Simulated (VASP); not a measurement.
# SnSeS (P3m1) in VASP: notebook

The runs below take SnSeS through single point, with LDA.

Program: VASP 6.6.1. These are calculated values, not measurements. Logs are shortened: lines on timing, memory, paths and dates and some standing lists are left out, and cuts for length are marked.

**1. The crystal as given**

It takes space group P3m1 (No. 156, trigonal). The conventional cell has a = 3.643 Å, b = 3.643 Å, c = 6.782 Å, α = 90.00°, β = 90.00°, γ = 120.00°. Sn (site symmetry 3m) has 3 S at 2.61 Å and 3 Se at 2.70 Å as nearest neighbours. Se (site symmetry 3m) is surrounded by 3 Sn at 2.70 Å. S (site symmetry 3m) is surrounded by 3 Sn at 2.61 Å.

The cell comes from a database or a generator and needn't be the stable form of this composition.

**2. Single point, LDA**

File INCAR:

```
SYSTEM = SnSeS
PREC     = Accurate       ! precision mode
ENCUT    = 520            ! plane-wave cutoff, eV
EDIFF    = 1E-6           ! SCF threshold, eV
ISMEAR   = 0              ! smearing method
SIGMA    = 0.02           ! smearing width, eV
LREAL    = .FALSE.        ! projectors in reciprocal space
LASPH    = .TRUE.         ! aspherical terms in the spheres
NELM     = 100            ! most SCF steps
ALGO     = Fast           ! electronic algorithm
ISIF     = 2              ! what is computed and relaxed
LWAVE    = .FALSE.        ! write WAVECAR
LCHARG   = .FALSE.        ! write CHGCAR
GGA      = CA             ! functional
NBANDS   = 20             ! bands
```

File KPOINTS:

```
Automatic mesh
0
G
  6 6 3
  0 0 0
```

File POSCAR:

```
SnSeS
1.0
    3.6426188432      0.0000000000      0.0000000000
   -1.8213089372      3.1546001432      0.0000000000
    0.0000000000      0.0000000000      6.7815192748
Sn Se S
1 1 1
Direct
    0.3333333333      0.6666666667      0.0076460000
    0.0000000000      0.0000000000      0.7577100000
    0.6666666667      0.3333333333      0.2346450000
```

Potentials or basis: VASP PAW LDA potentials, release 64 (Sn_d, Se, S).

Command:

```sh
$ cat potpaw_LDA.64/Sn_d/POTCAR potpaw_LDA.64/Se/POTCAR potpaw_LDA.64/S/POTCAR > POTCAR
$ mpirun -np 1 vasp_std > vasp.out
```

OUTCAR:

```text
SYSTEM = SnSeS
   PREC = Accurate
   ENCUT = 520
   EDIFF = 1E-6
   ISMEAR = 0
   LREAL = .FALSE.
   LASPH = .TRUE.
   NELM = 100
   ISIF = 2
   GGA = CA

 ion  position               nearest neighbor table
   1  0.333  0.667  0.008-   3 2.61   3 2.61   3 2.61   2 2.70   2 2.70   2 2.70
   2  0.000  0.000  0.758-   1 2.70   1 2.70   1 2.70
   3  0.667  0.333  0.235-   1 2.61   1 2.61   1 2.61

  LATTYP: Found a hexagonal cell.
 ALAT       =     3.6426188432
 C/A-ratio  =     1.8617153116

  Lattice vectors:

 A1 = (   3.6426188432,   0.0000000000,   0.0000000000)
 A2 = (  -1.8213089372,   3.1546001432,   0.0000000000)
 A3 = (   0.0000000000,   0.0000000000,   6.7815192748)

Analysis of symmetry for initial positions (statically):
=====================================================================
 Subroutine PRICEL returns:
 Original cell was already a primitive cell.

 Routine SETGRP: Setting up the symmetry group for a
 hexagonal supercell.

 Subroutine GETGRP returns: Found  6 space group operations
 (whereof  6 operations were pure point group operations)
 out of a pool of 24 trial point group operations.

The static configuration has the point symmetry C_3v.

Analysis of symmetry for dynamics (positions and initial velocities):
=====================================================================
 Subroutine PRICEL returns:
 Original cell was already a primitive cell.

 Routine SETGRP: Setting up the symmetry group for a
 hexagonal supercell.

 Subroutine GETGRP returns: Found  6 space group operations
 (whereof  6 operations were pure point group operations)
 out of a pool of 24 trial point group operations.

The dynamic configuration has the point symmetry C_3v.

 Subroutine INISYM returns: Found  6 space group operations
 (whereof  6 operations are pure point group operations),
 and found     1 'primitive' translations

----------------------------------------------------------------------------------------

                                     Primitive cell

  volume of cell :      77.9265

  direct lattice vectors                    reciprocal lattice vectors
     3.642618843  0.000000000  0.000000000     0.274527762  0.158498651  0.000000000
    -1.821308937  3.154600143  0.000000000     0.000000000  0.316997386  0.000000000
     0.000000000  0.000000000  6.781519275     0.000000000  0.000000000  0.147459582

  length of vectors
     3.642618843  3.642618331  6.781519275     0.316997342  0.316997386  0.147459582

  position of ions in fractional coordinates (direct lattice)
     0.333333333  0.666666667  0.007646000
     0.000000000  0.000000000  0.757710000
     0.666666667  0.333333333  0.234645000

  ion indices of the primitive-cell ions
   primitive index   ion index
                 1           1
                 2           2
                 3           3

----------------------------------------------------------------------------------------

 KPOINTS: Automatic mesh

Automatic generation of k-mesh.
 Grid dimensions read from file:
 generate k-points for:    6    6    3

 Generating k-lattice:

  Cartesian coordinates                     Fractional coordinates (reciprocal lattice)
     0.045754627  0.026416442  0.000000000     0.166666667  0.000000000  0.000000000
     0.000000000  0.052832898  0.000000000     0.000000000  0.166666667  0.000000000
     0.000000000  0.000000000  0.049153194     0.000000000  0.000000000  0.333333333

  Length of vectors
     0.052832890  0.052832898  0.049153194

  Shift w.r.t. Gamma in fractional coordinates (k-lattice)
     0.000000000  0.000000000  0.000000000

 Subroutine IBZKPT returns following result:
 ===========================================

 Found     17 irreducible k-points:

 Following reciprocal coordinates:
            Coordinates               Weight
  0.000000  0.000000  0.000000      1.000000
  0.166667  0.000000  0.000000      6.000000
  0.333333  0.000000  0.000000      6.000000
  0.500000  0.000000  0.000000      3.000000
  0.166667  0.166667  0.000000      6.000000
  0.333333  0.166667  0.000000     12.000000
[... 9 lines left out ...]
 -0.166667  0.500000  0.333333     12.000000
  0.333333  0.333333  0.333333      4.000000
   k-points           NKPTS =     17   k-points in BZ     NKDIM =     17   number of bands    NBANDS=     20
   number of dos      NEDOS =    301   number of ions     NIONS =      3
   total plane-waves  NPLWV =  39200
   dimension x,y,z NGX =    28 NGY =   28 NGZ =   50
   dimension x,y,z NGXF=    56 NGYF=   56 NGZF=  100
   ions per type =               1   1   1
   NGX,Y,Z   is equivalent  to a cutoff of  12.78, 12.78, 12.26 a.u.
   NGXF,Y,Z  is equivalent  to a cutoff of  25.56, 25.56, 24.51 a.u.
 SYSTEM =  SnSeS
   PREC   = accura    normal or accurate (medium, high low for compatibility)
   ISTART =      0    job   : 0-new  1-cont  2-samecut
   ICHARG =      2    charge: 1-file 2-atom 10-const
   ISPIN  =      1    spin polarized calculation?
   LNONCOLLINEAR =      F non collinear calculations
   LSORBIT =      F    spin-orbit coupling
   LASPH  =      T    aspherical Exc in radial PAW
   ENCUT  =  520.0 eV  38.22 Ry    6.18 a.u.   6.77  6.77 12.61*2*pi/ulx,y,z
   NELM   =    100;   NELMIN=  2; NELMDL= -5     # of ELM steps
   EDIFF  = 0.1E-05   stopping-criterion for ELM
[... 8 lines left out ...]
   TEBEG  =    0.0;   TEEND  =   0.0 temperature during run
   PSTRESS=    0.0 pullay stress
   NELECT =      26.0000    total number of electrons
   NUPDOWN=      -1.0000    fix difference up-down
   EMIN   =  10.00;   EMAX   =-10.00  energy-range for DOS
   EFERMI =   0.00;   METHOD = LEGACY
   ISMEAR =     0;   SIGMA  =   0.02  broadening in eV -4-tet -1-fermi 0-gaus
   EFERMI_NEDOS =   21; number of points for ismear=-14 and -15
   IALGO  =     68    algorithm
   IMIX   =      4    mixing-type and parameters
     AMIX     =   0.40;   BMIX     =  1.00
     AMIX_MAG =   1.60;   BMIX_MAG =  1.00
  volume/ion in A,a.u.               =      25.98       175.29
  Fermi-wavevector in a.u.,A,eV,Ry     =   1.135458  2.145704 17.541502  1.289264
  Thomas-Fermi vector in A             =   2.272162
   LORBIT       =      0    0 simple, 1 ext, 2 COOP (PROOUT), +10 PAW based schemes
   GGA     = CA    functional components
   LHFCALC =     F    Hartree Fock is set to
   AEXX    =    0.0000 exact exchange contribution
   IVDW    =     0    specifies the selected vdW correction
   LEPSILON=     F    determine dielectric tensor
   LRPA    =     F    only Hartree local field effects (RPA)
 non-spin polarized calculation
 RMM-DIIS sequential band-by-band and
 Gauss-broadening in eV      SIGMA  =   0.02
  energy-cutoff  :      520.00
  volume of cell :       77.93
 maximum number of plane-waves:      2118
 NGX is ok and might be reduce to    28
   NGX = 13   NGY = 13   NGZ = 25

 number of electron      25.9999999 magnetization

 Free energy of the ion-electron system (eV)
  ---------------------------------------------------
  ext. energy  EPLUGINS =         0.00000000
  ---------------------------------------------------
  free energy    TOTEN  =       -14.24217089 eV

  energy without entropy =      -14.24217089  energy(sigma->0) =      -14.24217089

 E-fermi :   4.1364     XC(G=0):  -9.4751

 val. band max:        3.9958626668   @ k =   0.0000   0.0000   0.3333
 cond. band min:       4.3187673860   @ k =   0.5000   0.0000   0.3333
 fundamental gap:      0.3229047192
 Fermi energy:         4.1364482570

 k-point     1 :       0.0000    0.0000    0.0000
  band No.  band energies     occupation
      1     -17.4748      2.00000
      2     -17.4748      2.00000
      3     -17.4164      2.00000
      4     -17.3964      2.00000
      5     -17.3964      2.00000
      6     -10.1955      2.00000
[... 12 lines left out ...]
     19      12.7206      0.00000
     20      12.9767      0.00000

 k-point     2 :       0.1667    0.0000    0.0000
  band No.  band energies     occupation
      1     -17.4873      2.00000
      2     -17.4574      2.00000
      3     -17.4109      2.00000
      4     -17.4030      2.00000
      5     -17.3972      2.00000
      6      -9.8876      2.00000
[... 12 lines left out ...]
     19      12.1393      0.00000
     20      12.4224      0.00000

 k-point     3 :       0.3333    0.0000    0.0000
  band No.  band energies     occupation
      1     -17.5192      2.00000
      2     -17.4325      2.00000
      3     -17.4320      2.00000
      4     -17.3891      2.00000
      5     -17.3765      2.00000
      6      -9.0635      2.00000
[... 12 lines left out ...]
     19      11.9793      0.00000
     20      13.2166      0.00000

 k-point     4 :       0.5000    0.0000    0.0000
  band No.  band energies     occupation
      1     -17.5370      2.00000
      2     -17.4419      2.00000
      3     -17.4275      2.00000
      4     -17.3765      2.00000
      5     -17.3628      2.00000
      6      -8.3487      2.00000
[... 12 lines left out ...]
     19      12.6844      0.00000
     20      13.0114      0.00000

 k-point     5 :       0.1667    0.1667    0.0000
  band No.  band energies     occupation
      1     -17.5007      2.00000
      2     -17.4469      2.00000
      3     -17.4220      2.00000
      4     -17.4018      2.00000
      5     -17.3798      2.00000
      6      -9.3146      2.00000
[... 12 lines left out ...]
     19      11.2046      0.00000
     20      12.6121      0.00000
[... 192 lines left out ...]
      6      -9.2707      2.00000
[... 12 lines left out ...]
     19      11.7259      0.00000
     20      12.6142      0.00000

 k-point    15 :       0.3333    0.1667    0.3333
  band No.  band energies     occupation
      1     -17.5157      2.00000
      2     -17.4446      2.00000
      3     -17.4301      2.00000
      4     -17.3914      2.00000
      5     -17.3648      2.00000
      6      -8.4051      2.00000
[... 12 lines left out ...]
     19      12.6959      0.00000
     20      13.2248      0.00000

 k-point    16 :      -0.1667    0.5000    0.3333
  band No.  band energies     occupation
      1     -17.5157      2.00000
      2     -17.4446      2.00000
      3     -17.4301      2.00000
      4     -17.3914      2.00000
      5     -17.3648      2.00000
      6      -8.4057      2.00000
[... 12 lines left out ...]
     19      12.1101      0.00000
     20      13.3000      0.00000

 k-point    17 :       0.3333    0.3333    0.3333
  band No.  band energies     occupation
      1     -17.4841      2.00000
      2     -17.4789      2.00000
      3     -17.4082      2.00000
      4     -17.4080      2.00000
      5     -17.3666      2.00000
      6      -7.9144      2.00000
[... 12 lines left out ...]
     19      12.6602      0.00000
     20      13.5143      0.00000

------------------------ aborting loop because EDIFF is reached ----------------------------------------

  FORCE on cell =-STRESS in cart. coord.  units (eV):
  Direction    XX          YY          ZZ          XY          YZ          ZX
  --------------------------------------------------------------------------------------
  -------------------------------------------------------------------------------------
  Total        0.1721601      0.1721600     -2.9424976      0.0000000      0.0000000     -0.0000000
  in kB        3.5396305      3.5396298    -60.4980891      0.0000005      0.0000000     -0.0000000
  external PRESSURE =     -17.8062763 kB  Pullay stress =       0.0000000 kB

 VOLUME and BASIS-vectors are now :
 -----------------------------------------------------------------------------
  energy-cutoff  :      520.00
  volume of cell :       77.93
      direct lattice vectors                 reciprocal lattice vectors
     3.642618843  0.000000000  0.000000000     0.274527762  0.158498651  0.000000000
    -1.821308937  3.154600143  0.000000000     0.000000000  0.316997386  0.000000000
     0.000000000  0.000000000  6.781519275     0.000000000  0.000000000  0.147459582

 POSITION                                       TOTAL-FORCE (eV/Angst)
 -----------------------------------------------------------------------------------
      0.00000      2.10307      0.05185        -0.000000     -0.000000     -0.081760
      0.00000      0.00000      5.13842         0.000000      0.000000      0.748052
      1.82131      1.05153      1.59125        -0.000000      0.000000     -0.666292
 -----------------------------------------------------------------------------------
    total drift:                                0.000000      0.000000      0.001612

  FREE ENERGIE OF THE ION-ELECTRON SYSTEM (eV)
  ---------------------------------------------------
  free  energy   TOTEN  =       -14.2421708919 eV

  energy  without entropy=      -14.2421708919  energy(sigma->0) =      -14.24217089
```

It took 12 s on 1 thread of Intel Xeon 6975P-C (Granite Rapids), shared host; peak memory 0.17 GiB.

Results:

```yaml
Free_energy: -14.2422 eV
Pressure: -1.8 GPa
Largest_force: 0.748 eV/Å
Band_gap_on_the_k_mesh: 0.32 eV, indirect (least direct gap 1.04 eV)
```

Forces in eV/Å, atoms in the order of the input:
```
Sn   0.000  0.000 -0.082
Se   0.000  0.000  0.748
S    0.000  0.000 -0.666
```

Stress tensor (GPa, compression positive):
```
 0.35  0.00  0.00
 0.00  0.35  0.00
 0.00  0.00 -6.05
```

Caveat: spin-orbit coupling is left out, which moves the levels of the heavy elements; an odd mesh through Γ misses points on the zone boundary, where band edges often lie.

**3. Single point, LDA**

File INCAR:

```
SYSTEM = SnSeS
PREC = Accurate
ENCUT = 520
EDIFF = 1E-6
ISMEAR = 0
SIGMA = 0.02
LREAL = .FALSE.
LASPH = .TRUE.
NELM = 100
ALGO = Normal
ISIF = 2
LWAVE = .FALSE.
LCHARG = .FALSE.
GGA = CA
NBANDS = 20
```

KPOINTS is that of step 2.

File POSCAR:

```
SnSeS
1.0
    3.6801742622      0.0000000000      0.0000000000
   -1.8400866418      3.1871240869      0.0000000000
    0.0000000000      0.0000000000      6.6438174774
Sn Se S
1 1 1
Direct
    0.3333333333      0.6666666667      0.0076460000
    0.0000000000      0.0000000000      0.7577100000
    0.6666666667      0.3333333333      0.2346450000
```

Potentials or basis: VASP PAW LDA potentials, release 64 (Sn_d, Se, S).

Command:

```sh
$ cat potpaw_LDA.64/Sn_d/POTCAR potpaw_LDA.64/Se/POTCAR potpaw_LDA.64/S/POTCAR > POTCAR
$ mpirun -np 1 vasp_std > vasp.out
```

OUTCAR:

```text
SYSTEM = SnSeS
   PREC = Accurate
   ENCUT = 520
   EDIFF = 1E-6
   ISMEAR = 0
   LREAL = .FALSE.
   LASPH = .TRUE.
   NELM = 100
   ISIF = 2
   GGA = CA

 ion  position               nearest neighbor table
   1  0.333  0.667  0.008-   3 2.61   3 2.61   3 2.61   2 2.70   2 2.70   2 2.70
   2  0.000  0.000  0.758-   1 2.70   1 2.70   1 2.70
   3  0.667  0.333  0.235-   1 2.61   1 2.61   1 2.61

  LATTYP: Found a hexagonal cell.
 ALAT       =     3.6801742622
 C/A-ratio  =     1.8052996962

  Lattice vectors:

 A1 = (   3.6801742622,   0.0000000000,   0.0000000000)
 A2 = (  -1.8400866418,   3.1871240869,   0.0000000000)
 A3 = (   0.0000000000,   0.0000000000,   6.6438174774)

Analysis of symmetry for initial positions (statically):
=====================================================================
 Subroutine PRICEL returns:
 Original cell was already a primitive cell.

 Routine SETGRP: Setting up the symmetry group for a
 hexagonal supercell.

 Subroutine GETGRP returns: Found  6 space group operations
 (whereof  6 operations were pure point group operations)
 out of a pool of 24 trial point group operations.

The static configuration has the point symmetry C_3v.

[... 153 lines left out ...]
  energy without entropy =      -14.29327521  energy(sigma->0) =      -14.29327521

 E-fermi :   3.9701     XC(G=0):  -9.4832

 val. band max:        3.8443912416   @ k =   0.0000   0.0000   0.3333
 cond. band min:       4.3444138658   @ k =   0.5000   0.0000   0.3333
 fundamental gap:      0.5000226242
 Fermi energy:         3.9700926653

 k-point     1 :       0.0000    0.0000    0.0000
  band No.  band energies     occupation
      1     -17.4772      2.00000
      2     -17.4772      2.00000
      3     -17.4255      2.00000
      4     -17.4071      2.00000
      5     -17.4071      2.00000
      6     -10.1791      2.00000
[... 380 lines left out ...]
     19      12.5228      0.00000
     20      13.2201      0.00000

------------------------ aborting loop because EDIFF is reached ----------------------------------------

  FORCE on cell =-STRESS in cart. coord.  units (eV):
  Direction    XX          YY          ZZ          XY          YZ          ZX
  --------------------------------------------------------------------------------------
  -------------------------------------------------------------------------------------
  Total       -0.2937285     -0.2937284     -2.1760529     -0.0000000      0.0000000      0.0000000
  in kB       -6.0390909     -6.0390897    -44.7398966     -0.0000009      0.0000000      0.0000000
  external PRESSURE =     -18.9393591 kB  Pullay stress =       0.0000000 kB

 VOLUME and BASIS-vectors are now :
 -----------------------------------------------------------------------------
  energy-cutoff  :      520.00
  volume of cell :       77.93
      direct lattice vectors                 reciprocal lattice vectors
     3.680174262  0.000000000  0.000000000     0.271726263  0.156881205  0.000000000
    -1.840086642  3.187124087  0.000000000     0.000000000  0.313762493  0.000000000
     0.000000000  0.000000000  6.643817477     0.000000000  0.000000000  0.150515875

 POSITION                                       TOTAL-FORCE (eV/Angst)
 -----------------------------------------------------------------------------------
      0.00000      2.12475      0.05080         0.000000     -0.000000     -0.059974
      0.00000      0.00000      5.03409        -0.000000     -0.000000      0.516756
      1.84009      1.06237      1.55894         0.000000      0.000000     -0.456782
 -----------------------------------------------------------------------------------
    total drift:                                0.000001      0.000000     -0.000074

  FREE ENERGIE OF THE ION-ELECTRON SYSTEM (eV)
  ---------------------------------------------------
  free  energy   TOTEN  =       -14.2932752102 eV

  energy  without entropy=      -14.2932752102  energy(sigma->0) =      -14.29327521
```

Wall time 10 s (1 thread of Intel Xeon 6975P-C (Granite Rapids), shared host); peak memory 0.17 GiB.

What came out:

```yaml
Free_energy: -14.2933 eV
Pressure: -1.9 GPa
Largest_force: 0.517 eV/Å
Band_gap_on_the_k_mesh: 0.50 eV, indirect (least direct gap 1.12 eV)
```

Forces in eV/Å, atoms in the order of the input:
```
Sn   0.000  0.000 -0.060
Se   0.000  0.000  0.517
S    0.000  0.000 -0.457
```

Stress tensor (GPa, compression positive):
```
-0.60  0.00  0.00
 0.00 -0.60  0.00
 0.00  0.00 -4.47
```

Levels at points of the mesh, in eV from the valence-band top:
```csv
k point,band 10,band 11,band 12,band 13,band 14,band 15,band 16,band 17
"(0.00, 0.00, 0.00)",-1.00,-1.00,-0.02,-0.02,1.10,3.23,4.75,4.75
"(0.50, 0.00, 0.00)",-3.06,-2.59,-1.40,-0.53,0.83,3.68,5.23,5.41
```

Caveat: spin-orbit coupling is left out, which moves the levels of the heavy elements; an odd mesh through Γ misses points on the zone boundary, where band edges often lie.
